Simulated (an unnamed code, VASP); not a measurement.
**Cross-check of CdI2 between VASP and the unnamed code**

Wanted: the spread between two codes on one cell, functional and k mesh. The cell is taken from a series of runs on this material, whose earlier steps may have relaxed, scaled, displaced or heated it; both programs get it as it stands.

Calculated with the unnamed code; plane waves, with VASP 6.6.1 beside it; PBEsol.

**1. The structure**

It takes space group P-3m1 (No. 164, trigonal). The conventional cell has a = 4.187 Å, b = 4.187 Å, c = 6.766 Å, α = 90.00°, β = 90.00°, γ = 120.00°. Nearest to I lie 3 Cd at 2.95 Å. Nearest to Cd lie 6 I at 2.95 Å. Farther neighbours and most contacts between anions are not listed.

**2. The unnamed code: single point, PBEsol**

The unnamed code runs on its default PAW (the set named soft_2) files.

A single point takes one fixed geometry, so differences don't come from the geometry; what else differs is listed under the comparison.

Contents of input.yaml:

```yaml
crystal:
  lattice:
    - [4.1866416174, 0.0, 0.0]
    - [-2.0933208087, 3.6257379972, 0.0]
    - [0.0, 0.0, 6.7662994471]
  atoms:
    - { symbol: I, position: [0.6666666667, 0.3333333333, 0.7508] }
    - { symbol: I, position: [0.3333333333, 0.6666666667, 0.2492] }
    - { symbol: Cd, position: [0.0, 0.0, 0.0] }
kpoints:
  mp_grid: { grid: [7, 7, 4] }
scf:
  occupations: { method: fixed }
hamiltonian:
  xc: pbesol
  pseudopotentials: { kind: paw }
output:
  optics:
    e_range: [0, 14]
    de: 0.05
    sigma: 0.1
    nscf_kmesh: { grid: [6, 6, 4] }
    bands: { spectra_wanted_up_to: 14 }
```

Launch:

```console
$ dft run input.yaml --threads 4 --pin off --max-ram 8192MiB --backend cpu --events-out ev --progress --plain --runs-dir out
```

Numbers of over 12 decimals in the logs are rounded to 6 here.

What it wrote:

```text
Engine: dft, x86_64-unknown-linux-gnu
Pseudopotentials: kind: paw
Pseudopotential: I, paw, valence charge 17, recommended cutoff 420 eV (normal), I.paw
Pseudopotential: Cd, paw, valence charge 20, recommended cutoff 420 eV (normal), Cd.paw
Functional definition: PBEsol
  exchange = pbesol_x
  correlation = pbesol_c
Crystal: 3 atoms, lattice volume = 102.710 Å³
Basis set: ecut = 420 eV, 1985 PW (Γ)
Bands: 33, of which v1, the nominal top of the filled ones, is band 27 counted from 1 (26 counted from 0)
Symmetry: 12 space group operations
Space group: P-3m1 (ITA 164), of the structure as read, at distance tolerance 4.7e-5 Å
k-points: 28 of 196
Non-local potential: I, projectors of the file, l = 0: 2, l = 1: 2, l = 2: 2, l = 3: 2
Non-local potential: Cd, projectors of the file, l = 0: 3, l = 1: 2, l = 2: 2, l = 3: 1
PAW form: soft (Blöchl's): semilocal exchange-correlation on the pseudo side does not see the compensation charge
PAW frozen core: I, regenerated for the run's functional, and the local potential with it (the file was generated under x = pbe(κ = 0.804, μ = 0.219515), c = pbe(β = 0.066725))
PAW frozen core: Cd, regenerated for the run's functional, and the local potential with it (the file was generated under x = pbe(κ = 0.804, μ = 0.219515), c = pbe(β = 0.066725))
PAW one-centre angular grid: I, 590 points (default); XC on 64 Gauss nodes
PAW one-centre angular grid: Cd, 590 points (default); XC on 64 Gauss nodes
Initial density: superposition of atomic densities (neutral atoms: chi_scale 0, normalization atom), corrected by the library's trained network
Initial wavefunctions: pseudopotential atomic-orbital guess
Functional: x = pbesol(κ = 0.804, μ = 0.123457), c = pbesol(β = 0.046)
SCF iter   1: F=—  HF=-23050.318900 eV  |F-HF|=—  |Δ(HF+E_count)|=         —  Δρ=3.25e-3  dr2=1.04e-2  ethr=1.77e-3  ⟨swp⟩=5.1  Hψ=3277  notcnv=0  defer=101
preconditioner: auto → Resta (q_TF=auto, 2.451 Å⁻¹)  ε∞=3.6  [insulator: Δε(μ)=2.351 eV  Ē_g=11.619 eV  n_scr=22 (ndim 8)  ℏωp=18.7 eV  f_vac=0.122  ε∞_Penn≈3.6]
SCF iter   2: F=—  HF=-23050.315820 eV  |F-HF|=—  |Δ(HF+E_count)|=   3.08e-3  Δρ=1.34e-3  dr2=2.45e-3  ethr=1.92e-5  ⟨swp⟩=2.3  Hψ=1563  notcnv=0  defer=112
SCF iter   3: F=—  HF=-23050.315538 eV  |F-HF|=—  |Δ(HF+E_count)|=   2.82e-4  Δρ=3.67e-4  dr2=1.37e-4  ethr=4.54e-6  ⟨swp⟩=2.2  Hψ=1261  notcnv=0  defer=112
SCF iter   4: F=—  HF=-23050.315568 eV  |F-HF|=—  |Δ(HF+E_count)|=   3.03e-5  Δρ=1.49e-4  dr2=1.96e-5  ethr=2.55e-7  ⟨swp⟩=2.1  Hψ=1255  notcnv=0  defer=111
SCF iter   5: F=—  HF=-23050.315585 eV  |F-HF|=—  |Δ(HF+E_count)|=   1.68e-5  Δρ=3.13e-5  dr2=1.29e-6  ethr=3.64e-8  ⟨swp⟩=2.0  Hψ=1214  notcnv=0  defer=104
SCF iter   6: F=—  HF=-23050.315560 eV  |F-HF|=—  |Δ(HF+E_count)|=   2.50e-5  Δρ=8.87e-6  dr2=9.22e-8  ethr=2.39e-9  ⟨swp⟩=2.0  Hψ=1250  notcnv=0  defer=98
SCF iter   7: F=—  HF=-23050.315560 eV  |F-HF|=—  |Δ(HF+E_count)|=   1.05e-7  Δρ=1.96e-6  dr2=6.32e-9  ethr=1.71e-10  ⟨swp⟩=2.0  Hψ=1250  notcnv=0  defer=99
SCF iter   8: F=—  HF=-23050.315560 eV  |F-HF|=—  |Δ(HF+E_count)|=   3.04e-9  Δρ=5.58e-7  dr2=4.79e-10  ethr=1.17e-11  ⟨swp⟩=2.0  Hψ=1418  notcnv=0  defer=99
SCF iter   9: F=—  HF=-23050.315560 eV  |F-HF|=—  |Δ(HF+E_count)|=  7.28e-11  Δρ=1.65e-7  dr2=3.77e-11  ethr=1.00e-12  ⟨swp⟩=2.0  Hψ=1530  notcnv=0  defer=99
SCF iter  10: F=-23050.315560 eV  HF=-23050.315560 eV  |F-HF|=0.00e0  |Δ(HF+E_count)|=  1.82e-11  Δρ=4.08e-8  dr2=3.12e-12  ethr=1.00e-12  ⟨swp⟩=11.4  Hψ=4386  notcnv=0
SCF 1 converged in 10 iterations: F = -23050.315560 eV  dr2 = 3.12e-12
  greatest PAW one-centre occupation: 1.000 electrons in one spin orbital (limit 2), on the Cd atom at site 2 (counted from 0), in its partial waves of l = 0
NSCF: frozen V_eff on 24 k-points
output.optics: what the bands over the 58 summed would add to eps1, eps2 and the energy-loss function is held between a lower and an upper bound (7 Lanczos steps). eps1, eps2 and their loss function (loss_summed_bands) are given on every row as the summed bands alone make them. Along an axis, on a row where the two bounds hold the loss function to about 1 % of the greater of itself and 0.5 % of |1/eps|, its cell (loss_completed) is given, with the completed eps1 and eps2 that it is formed of (a cell that is left empty reads nan in the table and null in the record). The two bounds hold it so along every axis on all 281 rows up to 14.000 eV. [rest of the remark cut]
SCF converged after 10 iterations
Free energy (F): -23050.315560 eV
Harris-Foulkes:  -23050.315560 eV  (|F-HF|=0.00e0)
Internal energy: -23050.315560 eV  (E = F + TS)
E sigma→0 (E₀):  -23050.315560 eV
Fermi energy:    6.708619 eV
--- Per-component energies (eV) ---
  E_band       = -1235.360476
  E_kinetic    = 883.744495
  E_local      = -8255.333994  (includes V_loc(G=0)·N_el)
  E_nonlocal   = -140.276918
  E_hartree    = 4064.174847
  E_xc         = -429.351771
  E_vxc        = -477.302293  (∫ρ·V_xc dr)
  E_paw        = -13487.596272  (= ΣΔE_a)
  E_vpaw       = -1374.541416  (= ΣTr[D̂ρ^β])
  E_aug_tail   = 0.000075  (compensation charges beyond the density's cutoff)
  E_ewald      = -5686.842265
  E_core_change = 1.166244  (= ΣΔE_core)
  E_smearing   = -0.000000  (= −TS)
  E_closure    = 0.000000  (closes the sum)
  Σ components = -23050.315560   (vs F -23050.315560, Δ=0.00e0)
--- Band table (eV; the first three rows and the last of 28) ---
  k-point 0: bands = [... 23 lower, 6.3481, 6.5374, 6.5374, 6.5404, 9.2106, 10.9908, 12.9812, 12.9812, ... 2 higher]
  k-point 1: bands = [... 23 lower, 6.2666, 6.2666, 6.6329, 6.6329, 9.8660, 11.0428, 12.8653, 12.8653, ... 2 higher]
  k-point 2: bands = [... 23 lower, 6.2151, 6.2151, 6.6986, 6.6986, 10.4322, 11.0683, 12.7597, 12.7597, ... 2 higher]
  k-point 27: bands = [... 23 lower, 3.9815, 4.4593, 6.3183, 6.4164, 10.1690, 12.0546, 12.3396, 13.8129, ... 2 higher]
```

Run time: 84 s. Hardware: 4 threads of Intel Xeon at 2.50GHz (Skylake/Cascade Lake), shared host; peak memory 0.97 GiB.

**3. VASP: single point, PBEsol**

The same cell, functional and mesh now go to VASP, with its own data sets.

Lines of VASP's logs that name or quote its potential files are left out.

Contents of INCAR:

```
  PREC = Accurate
  ENCUT = 520
  EDIFF = 1E-6
  ISMEAR = 0
  SIGMA = 0.01
  LREAL = F
  LASPH = T
  NELM = 100
  ALGO = Normal
  ISIF = 2
  LWAVE = F
  LCHARG = T
  GGA = PS
  LELF = T
  LVHAR = T
  NBANDS = 20
```

Contents of POSCAR:

```
CdI2
1.0
    4.1866416174      0.0000000000      0.0000000000
   -2.0933208087      3.6257379972      0.0000000000
    0.0000000000      0.0000000000      6.7662994471
I Cd
2 1
Direct
    0.6666666667      0.3333333333      0.7508000000
    0.3333333333      0.6666666667      0.2492000000
    0.0000000000      0.0000000000      0.0000000000
```

Contents of KPOINTS:

```
Automatic mesh
0
Gamma
  7 7 4
```

The projector-augmented-wave data sets are I and Cd (PBE family, release 64).

Launch:

```console
$ mpirun -np 1 vasp_std > vasp.out
```

What it wrote:

```text
[banner, memory and clock lines left out]
POSCAR found type information on POSCAR I Cd
 POSCAR found :  2 types and       3 ions
|                                                                             |
|                                                                             |
|     You enforced a specific xc type in the INCAR file but a different       |
|     [... a line on the potential file left out ...]
|     I HOPE YOU KNOW WHAT YOU ARE DOING!                                     |
|                                                                             |

 LDA part: xc-table for (Slater+PW92), standard interpolation
 POSCAR, INCAR and KPOINTS ok, starting setup
 FFT: planning ... GRIDC
 FFT: planning ... GRID_SOFT
 FFT: planning ... GRID
 WAVECAR not read
 entering main loop
N       E                     dE             d eps       ncg     rms          rms(c)
DAV:   1     0.158672461999E+03    0.15867E+03   -0.11694E+04  1128   0.112E+03
DAV:   2     0.250896610587E+01   -0.15616E+03   -0.15078E+03  1312   0.251E+02
DAV:   3    -0.654365292515E+01   -0.90526E+01   -0.90191E+01  1344   0.600E+01
DAV:   4    -0.667960832579E+01   -0.13596E+00   -0.13594E+00  1480   0.706E+00
DAV:   5    -0.668067373732E+01   -0.10654E-02   -0.10654E-02  1352   0.648E-01    0.705E+00
DAV:   6    -0.638714737705E+01    0.29353E+00   -0.57653E-01  1196   0.858E+00    0.571E+00
DAV:   7    -0.636352358294E+01    0.23624E-01   -0.18849E-01  1276   0.277E+00    0.219E+00
DAV:   8    -0.636210530097E+01    0.14183E-02   -0.27287E-02  1236   0.183E+00    0.407E-01
DAV:   9    -0.636185659568E+01    0.24871E-03   -0.24152E-03  1284   0.545E-01    0.148E-01
DAV:  10    -0.636185185151E+01    0.47442E-05   -0.26733E-04  1268   0.152E-01    0.394E-02
DAV:  11    -0.636185488797E+01   -0.30365E-05   -0.22031E-05  1292   0.400E-02    0.188E-02
DAV:  12    -0.636185505679E+01   -0.16882E-06   -0.15202E-06   832   0.129E-02
   1 F= -.63618551E+01 E0= -.63618551E+01  d E =-.115735E-53
```

OUTCAR, selected parts (step 3):

```text
 ion  position               nearest neighbor table
   1  0.667  0.333  0.751-   3 2.95   3 2.95   3 2.95
   2  0.333  0.667  0.249-   3 2.95   3 2.95   3 2.95
   3  0.000  0.000  0.000-   1 2.95   2 2.95   2 2.95   1 2.95   1 2.95   2 2.95

----------------------------------------------------------------------------------------

  volume of cell :     102.7102

  direct lattice vectors                    reciprocal lattice vectors
     4.186641617  0.000000000  0.000000000     0.238854932  0.137902959  0.000000000
    -2.093320809  3.625737997  0.000000000     0.000000000  0.275805919  0.000000000
     0.000000000  0.000000000  6.766299447     0.000000000  0.000000000  0.147791272

 Following reciprocal coordinates:
            Coordinates               Weight
  0.000000  0.000000  0.000000      1.000000
  0.142857  0.000000  0.000000      6.000000
  0.285714  0.000000  0.000000      6.000000
  0.428571  0.000000  0.000000      6.000000
  0.142857  0.142857  0.000000      6.000000
  0.285714  0.142857  0.000000     12.000000
  0.428571  0.142857  0.000000      6.000000
  0.285714  0.285714  0.000000      6.000000
  0.000000  0.000000  0.250000      2.000000
  0.142857  0.000000  0.250000      6.000000
  0.000000  0.142857  0.250000      6.000000
  0.285714  0.000000  0.250000      6.000000
  0.000000  0.285714  0.250000      6.000000
  0.428571  0.000000  0.250000      6.000000
  0.000000  0.428571  0.250000      6.000000
  0.142857  0.142857  0.250000     12.000000
  0.285714  0.142857  0.250000     12.000000
 -0.142857  0.428571  0.250000     12.000000
  0.428571  0.142857  0.250000     12.000000
  0.285714  0.285714  0.250000     12.000000
  0.000000  0.000000  0.500000      1.000000
  0.142857  0.000000  0.500000      6.000000
  0.285714  0.000000  0.500000      6.000000
  0.428571  0.000000  0.500000      6.000000
 [... further k-points ...]
   k-points           NKPTS =     28   k-points in BZ     NKDIM =     28   number of bands    NBANDS=     20
[...]
17       8.7310      0.00000
     18       9.1146      0.00000
     19      11.3462      0.00000
     20      12.5810      0.00000

 k-point    15 :       0.0000    0.4286    0.2500
  band No.  band energies     occupation
      1      -9.4010      2.00000
      2      -9.2151      2.00000
      3      -5.2998      2.00000
      4      -5.2269      2.00000
      5      -5.1077      2.00000
      6      -5.0436      2.00000
      7      -4.9544      2.00000
      8      -1.8485      2.00000
      9      -0.7350      2.00000
     10       0.5637      2.00000
     11       0.7911      2.00000
     12       1.6359      2.00000
     13       2.0108      2.00000
     14       4.6832      0.00000
     15       7.2552      0.00000
     16       8.7935      0.00000
     17       9.0021      0.00000
     18       9.1982      0.00000
     19      10.7901      0.00000
     20      12.3526      0.00000

 k-point    16 :       0.1429    0.1429    0.2500
  band No.  band energies     occupation
      1      -9.6996      2.00000
      2      -9.2981      2.00000
      3      -5.3045      2.00000
      4      -5.2235      2.00000
      5      -5.1516      2.00000
      6      -5.1115      2.00000
      7      -5.0922      2.00000
      8      -1.3374      2.00000
      9       0.2399      2.00000
     10       0.5957      2.00000
     11       1.2905      2.00000
     12       1.7391      2.00000
     13       2.1111      2.00000
     14       5.7766      0.00000
     15       7.9647      0.00000
     16       8.2433      0.00000
     17       9.1880      0.00000
     18       9.2145      0.00000
     19      10.3568      0.00000
     20      10.8036      0.00000

 k-point    17 :       0.2857    0.1429    0.2500
  band No.  band energies     occupation
      1      -9.4220      2.00000
      2      -9.2683      2.00000
      3      -5.2780      2.00000
      4      -5.1916      2.00000
      5      -5.1119      2.00000
      6      -5.0643      2.00000
      7      -5.0159      2.00000
      8      -1.5201      2.00000
      9      -0.6987      2.00000
     10       0.4422      2.00000
     11       0.5484      2.00000
     12       1.6020      2.00000
     13       2.0766      2.00000
     14       5.5274      0.00000
     15       7.5744      0.00000
     16       8.7029      0.00000
     17       8.7628      0.00000
     18       9.2709      0.00000
     19      10.6047      0.00000
     20      11.7649      0.00000

 [... further k-points ...]

------------------------ aborting loop because EDIFF is reached ----------------------------------------

  FORCE on cell =-STRESS in cart. coord.  units (eV):
  Direction    XX          YY          ZZ          XY          YZ          ZX
  --------------------------------------------------------------------------------------
  augment   -41.80728   -41.80726   -42.11459     0.00002    -0.00000     0.00000
  -------------------------------------------------------------------------------------
  Total        0.7722946      0.7722946      0.8439935      0.0000000     -0.0000000      0.0000000
  in kB       12.0470344     12.0470344     13.1654665      0.0000000     -0.0000000      0.0000000
  external PRESSURE =      12.4198451 kB  Pullay stress =       0.0000000 kB

 VOLUME and BASIS-vectors are now :
 -----------------------------------------------------------------------------
  energy-cutoff  :      520.00
  volume of cell :      102.71
      direct lattice vectors                 reciprocal lattice vectors
     4.186641617  0.000000000  0.000000000     0.238854932  0.137902959  0.000000000
    -2.093320809  3.625737997  0.000000000     0.000000000  0.275805919  0.000000000
     0.000000000  0.000000000  6.766299447     0.000000000  0.000000000  0.147791272

 POSITION                                       TOTAL-FORCE (eV/Angst)
 -----------------------------------------------------------------------------------
      2.09332      1.20858      5.08014         0.000000     -0.000000     -0.170534
     -0.00000      2.41716      1.68616        -0.000000      0.000000      0.170534
      0.00000      0.00000      0.00000         0.000000      0.000000      0.000000
 -----------------------------------------------------------------------------------
    total drift:                                0.000000     -0.000000      0.000000

  FREE ENERGIE OF THE ION-ELECTRON SYSTEM (eV)
  ---------------------------------------------------
  free  energy   TOTEN  =        -6.3618550568 eV

  energy  without entropy=       -6.3618550568  energy(sigma->0) =       -6.36185506

[... 7 further parts left out ...]
```

The run ends at a pressure of 1.24 GPa, with forces up to 0.17 eV/Å.

**4. Differences**

Known differences besides the potentials themselves: fixed occupations in the unnamed code, narrow Gaussian smearing in VASP; the data sets hold 54 valence electrons in the unnamed code (on its default PAW (the set named soft_2) files) and 26 in VASP; the cutoff is 420 eV in the unnamed code and 520 eV in VASP; the unnamed code makes its cores anew for this functional, VASP keeps those of its PBE data sets. Total energies have different zeros and are not compared.

Compared:

```csv
quantity,unnamed code,VASP,difference
gap on the k mesh (eV),2.371,2.361,+0.010
```

A gap on the mesh is an upper bound, since the band edges may lie between its points.

**5. What came out**

* difference in gap on the k mesh (single point, PBEsol): 0.010 eV

What this shows: The difference in gap on the k mesh is 0.010 eV (single point, PBEsol), within the 0.08 eV picked in this series as the mark of a large difference. The data sets hold unlike numbers of valence electrons (54 in the unnamed code and 26 in VASP), so part of the differences may come from the potentials. Such differences can come from data sets, numerical settings and the points named under the comparisons, not from the functional's error against experiment.

[Lines on the potential files, build, host, timing and source positions are cut from VASP's logs without a mark.]

[Logs are printed without paths, hosts, clocks, repeated set-up lines and the standing remarks that a program may print on its own settings, such as how far it seeks lower states.]

[Hosts, paths, dates, database ids (printed as entryN), source tags and the programs' standing remarks are cut or masked in the printed files.]

[VASP runs that did not converge can be left out without a line of their own.]
